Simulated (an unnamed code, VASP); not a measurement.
**B (Boron) in two plane-wave programs**

Aim: how closely do two programs agree when they are given the same cell, functional and k mesh? The cell is taken from a series of runs on this material, whose earlier steps may have relaxed, scaled, displaced or heated it; both programs get it as it stands.

Method: plane waves, with VASP 6.6.1 beside it; RPBE, in the unnamed code.

### 1. Set-up

It takes space group R-3m (No. 166, trigonal). Conventional cell: a = 4.918 Å, b = 4.918 Å, c = 12.581 Å, α = 90.00°, β = 90.00°, γ = 120.00°. Nearest to B lie 6 B at 1.67 to 1.81 Å. Nearest to B lie 5 B at 1.79 to 1.81 Å.

### 2. The unnamed code: relaxation of cell and atoms, RPBE

The unnamed code runs on its default PAW (the set named soft_2) files.

The relaxed volume is the usual yardstick between codes: in a stiff, nearly cubic crystal its relative difference is about their pressure difference at one cell divided by the bulk modulus.

Contents of input.yaml:

```yaml
crystal:
  lattice:
    - [2.45895, 1.4196754444, 4.1935]
    - [-2.45895, 1.4196754444, 4.1935]
    - [0.0, -2.8393508888, 4.1935]
  atoms:
    - { symbol: B, position: [0.01019, 0.65361, 0.01019] }
    - { symbol: B, position: [0.01019, 0.01019, 0.65361] }
    - { symbol: B, position: [0.65361, 0.01019, 0.01019] }
    - { symbol: B, position: [0.98981, 0.34639, 0.98981] }
    - { symbol: B, position: [0.34639, 0.98981, 0.98981] }
    - { symbol: B, position: [0.98981, 0.98981, 0.34639] }
    - { symbol: B, position: [0.22118, 0.6306, 0.22118] }
    - { symbol: B, position: [0.22118, 0.22118, 0.6306] }
    - { symbol: B, position: [0.6306, 0.22118, 0.22118] }
    - { symbol: B, position: [0.77882, 0.3694, 0.77882] }
    - { symbol: B, position: [0.3694, 0.77882, 0.77882] }
    - { symbol: B, position: [0.77882, 0.77882, 0.3694] }
kpoints:
  mp_grid: { grid: [6, 6, 6] }
hamiltonian:
  xc: rpbe
scf:
  occupations: { method: gaussian, width: 0.02 }
output:
  forces: true
  stress: true
  eigenvalues: true
relax:
  adjacent_minimum: "off"
  f_tol: 0.005
  max_steps: 60
  cell: { stress_tol: 0.03 }
```

Launch:

```sh
$ dft run input.yaml --threads 4 --pin off --max-ram 16384MiB --backend cpu --events-out ev --progress --plain --runs-dir out
```

Numbers of over 12 decimals in the logs are rounded to 6 here.

Log:

```text
Engine: dft, x86_64-unknown-linux-gnu
Pseudopotentials: kind: paw
Pseudopotential: B, paw, valence charge 3, recommended cutoff 420 eV (normal), B.paw
Functional definition: RPBE
  parameter kappa = 0.804
  parameter beta = 0.066725
  exchange = rpbe_x(kappa = kappa, mu = beta*pi^2/3)
  correlation = pbe_c(beta = beta)
Crystal: 12 atoms, lattice volume = 87.835 Å³
Basis set: ecut = 420 eV, 1731 PW (Γ), exchange–correlation on 72×72×72 points (8 copies of the dense FFT grid, shifted against one another)
Bands: 30, of which v1, the nominal top of the filled ones, is band 18 counted from 1 (17 counted from 0)
Symmetry: 12 space group operations
Space group: R-3m (ITA 166), of the structure as read, at distance tolerance 4.4e-5 Å
k-points: 32 of 216
Non-local potential: B, projectors of the file, l = 0: 2, l = 1: 2, l = 2: 1
PAW form: soft (Blöchl's): semilocal exchange-correlation on the pseudo side does not see the compensation charge
PAW frozen core: B, regenerated for the run's functional, and the local potential with it (the file was generated under x = pbe(κ = 0.804, μ = 0.219515), c = pbe(β = 0.066725))
PAW one-centre angular grid: B, 110 points (default); XC on 64 Gauss nodes
Initial density: superposition of atomic densities (neutral atoms: chi_scale 0, normalization atom), corrected by the library's trained network
Initial wavefunctions: pseudopotential atomic-orbital guess
Functional: x = rpbe, c = pbe(β = 0.066725)
SCF iter   1: F=—  HF=-1884.076375 eV  |F-HF|=—  |Δ(HF+E_count)|=         —  Δρ=6.81e-3  dr2=3.32e-2  ethr=1.77e-3  ⟨swp⟩=6.9  Hψ=4897  notcnv=0  defer=42
preconditioner: auto → none  [insulator: Δε(μ)=1.468 eV  Ē_g=12.331 eV  σ=0.020 eV  W_gap=1.00  n_scr=14 (ndim 8)  ℏωp=23.8 eV  f_vac=0.000  D(μ)=0.00/eV (n_scr^D=0)  ε∞_Penn≈4.7]
SCF iter   2: F=—  HF=-1884.071325 eV  |F-HF|=—  |Δ(HF+E_count)|=   5.05e-3  Δρ=3.06e-3  dr2=4.87e-3  ethr=9.21e-5  ⟨swp⟩=2.8  Hψ=1902  notcnv=0  defer=198
SCF iter   3: F=—  HF=-1884.072406 eV  |F-HF|=—  |Δ(HF+E_count)|=   1.08e-3  Δρ=6.33e-4  dr2=6.03e-4  ethr=1.35e-5  ⟨swp⟩=2.0  Hψ=1464  notcnv=0  defer=198
SCF iter   4: F=—  HF=-1884.072362 eV  |F-HF|=—  |Δ(HF+E_count)|=   4.37e-5  Δρ=2.93e-4  dr2=8.92e-5  ethr=1.68e-6  ⟨swp⟩=2.0  Hψ=1282  notcnv=0  defer=198
SCF iter   5: F=—  HF=-1884.072369 eV  |F-HF|=—  |Δ(HF+E_count)|=   7.02e-6  Δρ=8.71e-5  dr2=5.74e-6  ethr=2.48e-7  ⟨swp⟩=2.1  Hψ=1194  notcnv=0  defer=198
SCF iter   6: F=—  HF=-1884.072374 eV  |F-HF|=—  |Δ(HF+E_count)|=   4.50e-6  Δρ=1.49e-5  dr2=2.15e-7  ethr=1.59e-8  ⟨swp⟩=2.0  Hψ=1264  notcnv=0  defer=198
SCF iter   7: F=-1884.072374 eV  HF=-1884.072374 eV  |F-HF|=3.63e-9  |Δ(HF+E_count)|=   3.18e-7  Δρ=3.42e-6  dr2=1.81e-8  ethr=2.78e-10  ⟨swp⟩=11.4  Hψ=5084  notcnv=0
SCF 1 converged in 7 iterations: F = -1884.072374 eV  dr2 = 1.81e-8
  greatest PAW one-centre occupation: 0.550 electrons in one spin orbital (limit 2), on the B atom at site 5 (counted from 0), in its partial waves of l = 0
relax step   1: F+E_penalty+E_count = -1884.07237386 eV  Δ(F+E_penalty+E_count) = +0.000e0 eV  max|allowed force component| = 8.335e-2 eV/Å  Δτ_max = 0.0000 Å  P = +1.469 GPa  Ω = 87.835 Å³  (7 SCF iters, dr2 threshold 1.00e-7 eV, accepted)
[...]
relax step   2: F+E_penalty+E_count = -1884.07490973 eV  Δ(F+E_penalty+E_count) = -2.536e-3 eV  max|allowed force component| = 2.275e-2 eV/Å  Δτ_max = 0.0015 Å  P = +0.604 GPa  Ω = 88.209 Å³  energy of the carried Pulay correction = -7.680e-4 eV  (4 SCF iters, dr2 threshold 1.20e-6 eV, accepted)
[...]
relax step   3: F+E_penalty+E_count = -1884.07493405 eV  Δ(F+E_penalty+E_count) = -2.432e-5 eV  max|allowed force component| = 4.636e-3 eV/Å  Δτ_max = 0.0008 Å  P = +0.021 GPa  Ω = 88.459 Å³  energy of the carried Pulay correction = -1.278e-3 eV  (4 SCF iters, dr2 threshold 1.20e-6 eV, accepted)
[...]
relax step   4: F+E_penalty+E_count = -1884.07493270 eV  Δ(F+E_penalty+E_count) = +1.350e-6 eV  max|allowed force component| = 1.427e-3 eV/Å  Δτ_max = 0.0001 Å  P = +0.006 GPa  Ω = 88.462 Å³  energy of the carried Pulay correction = -1.285e-3 eV  (4 SCF iters, dr2 threshold 1.38e-8 eV, accepted)
[...]
relax step   5: F+E_penalty+E_count = -1884.07618195 eV  Δ(F+E_penalty+E_count) = -1.249e-3 eV  max|allowed force component| = 1.104e-3 eV/Å  Δτ_max = 0.0000 Å  P = +0.024 GPa  Ω = 88.462 Å³  stress off target by 2.53e-2 GPa  SCF on the basis re-selected at this cell (its energy is not comparable with the rows above)  (5 SCF iters)
basis re-selected at this cell: Δ(F+E_penalty+E_count) = -1.249e-3 eV, ΔP = +0.018 GPa vs the last step (what re-selecting the basis moved, of the pressure what is left beyond the Pulay correction that the steps carried, after the strain that the cell walked since its last selection, with what the two solves' SCF thresholds leave and, on support functions, any second-order correction that the steps lacked; it is no m [...]
SCF converged after 5 iterations
Free energy (F): -1884.076182 eV
Harris-Foulkes:  -1884.076182 eV  (|F-HF|=1.61e-11)
Internal energy: -1884.076182 eV  (E = F + TS)
E sigma→0 (E₀):  -1884.076182 eV
Fermi energy:    9.707963 eV
--- Per-component energies (eV) ---
  E_band       = 90.908471
  E_kinetic    = 591.900883
  E_local      = -367.257553  (includes V_loc(G=0)·N_el)
  E_nonlocal   = 131.310018
  E_hartree    = 111.988008
  E_xc         = -388.025461
  E_vxc        = -460.495694  (∫ρ·V_xc dr)
  E_paw        = -955.540667  (= ΣΔE_a)
  E_vpaw       = -28.525230  (= ΣTr[D̂ρ^β])
  E_aug_tail   = -0.000030  (compensation charges beyond the density's cutoff)
  E_ewald      = -1008.324481
  E_core_change = -0.126898  (= ΣΔE_core)
  E_smearing   = -0.000000  (= −TS)
  E_closure    = -0.000000  (closes the sum)
  Σ components = -1884.076182   (vs F -1884.076182, Δ=0.00e0)
--- Forces (eV/Å), atoms counted from 1 ---
  atom   1  B      0.00024297    -0.00014028    -0.00047830
  atom   2  B      0.00000000     0.00028056    -0.00047830
  atom   3  B     -0.00024297    -0.00014028    -0.00047830
  atom   4  B     -0.00024297     0.00014028     0.00047830
  atom   5  B      0.00024297     0.00014028     0.00047830
  atom   6  B     -0.00000000    -0.00028056     0.00047830
  atom   7  B      0.00095602    -0.00055196    -0.00044145
  atom   8  B      0.00000000     0.00110391    -0.00044145
  atom   9  B     -0.00095602    -0.00055196    -0.00044145
  atom  10  B     -0.00095602     0.00055196     0.00044145
  atom  11  B      0.00095602     0.00055196     0.00044145
  atom  12  B     -0.00000000    -0.00110391     0.00044145
  max |Σ_I F_I| component: 2.93e-17 eV/Å
--- Stress (GPa, compression-positive) ---
        0.023186      -0.000000       0.000000
       -0.000000       0.023186      -0.000000
       -0.000000      -0.000000       0.025319
  P = ⅓ Tr σ = 0.0239 GPa (0.239 kbar)
--- Band table (eV; the first three rows and the last of 32) ---
  k-point 0: bands = [... 14 lower, 7.6434, 8.1223, 8.1223, 8.6333, 10.5453, 13.4650, 13.4650, 13.6771, ... 8 higher]
  k-point 1: bands = [... 14 lower, 7.2768, 7.6562, 7.7640, 8.2867, 10.7871, 12.4583, 12.9154, 14.2179, ... 8 higher]
  k-point 2: bands = [... 14 lower, 6.4562, 6.6460, 6.9674, 8.3424, 11.0375, 12.6499, 12.8252, 13.2826, ... 8 higher]
  k-point 31: bands = [... 14 lower, 6.0362, 7.1357, 7.1357, 8.9839, 11.6008, 11.7364, 11.7364, 13.8183, ... 8 higher]
--- Relaxed structure (4 steps of the walk, 4 accepted, 1 SCFs on fresh bases) ---
  F+E_penalty+E_count = -1884.07618195 eV   max|allowed force component| = 1.104e-3 eV/Å   (the final SCF, on the basis selected at the relaxed cell)
  cell:  # Å, volume = 88.4619 Å³
    - [2.463501, 1.422303, 4.207848]
    - [-2.463501, 1.422303, 4.207848]
    - [1.636443887361184e-18, -2.844606, 4.207848]
  atoms:
    - { symbol: B, position: [0.010214, 0.653978, 0.010214] }
    - { symbol: B, position: [0.010214, 0.010214, 0.653978] }
    - { symbol: B, position: [0.653978, 0.010214, 0.010214] }
    - { symbol: B, position: [0.989786, 0.346022, 0.989786] }
    - { symbol: B, position: [0.346022, 0.989786, 0.989786] }
    - { symbol: B, position: [0.989786, 0.989786, 0.346022] }
    - { symbol: B, position: [0.220863, 0.630821, 0.220863] }
    - { symbol: B, position: [0.220863, 0.220863, 0.630821] }
    - { symbol: B, position: [0.630821, 0.220863, 0.220863] }
    - { symbol: B, position: [0.779137, 0.369179, 0.779137] }
    - { symbol: B, position: [0.369179, 0.779137, 0.779137] }
    - { symbol: B, position: [0.779137, 0.779137, 0.369179] }
```

Run time: 2.1 s. Hardware: 4 threads of AMD EPYC 9R05 (Zen 5), shared host; peak memory 0.51 GiB.

The column dr2 measures how far the density is from self-consistency, as an energy; F and HF (Harris–Foulkes) agree once it is small.

[end of part 1 of 2]

[Lines on the potential files, build, host, timing and source positions are cut from VASP's logs without a mark.]

[Logs are printed without paths, hosts, clocks, repeated set-up lines and the standing remarks that a program may print on its own settings, such as how far it seeks lower states.]

[Hosts, paths, dates, database ids (printed as entryN), source tags and the programs' standing remarks are cut or masked in the printed files.]

[VASP runs that did not converge can be left out without a line of their own.]
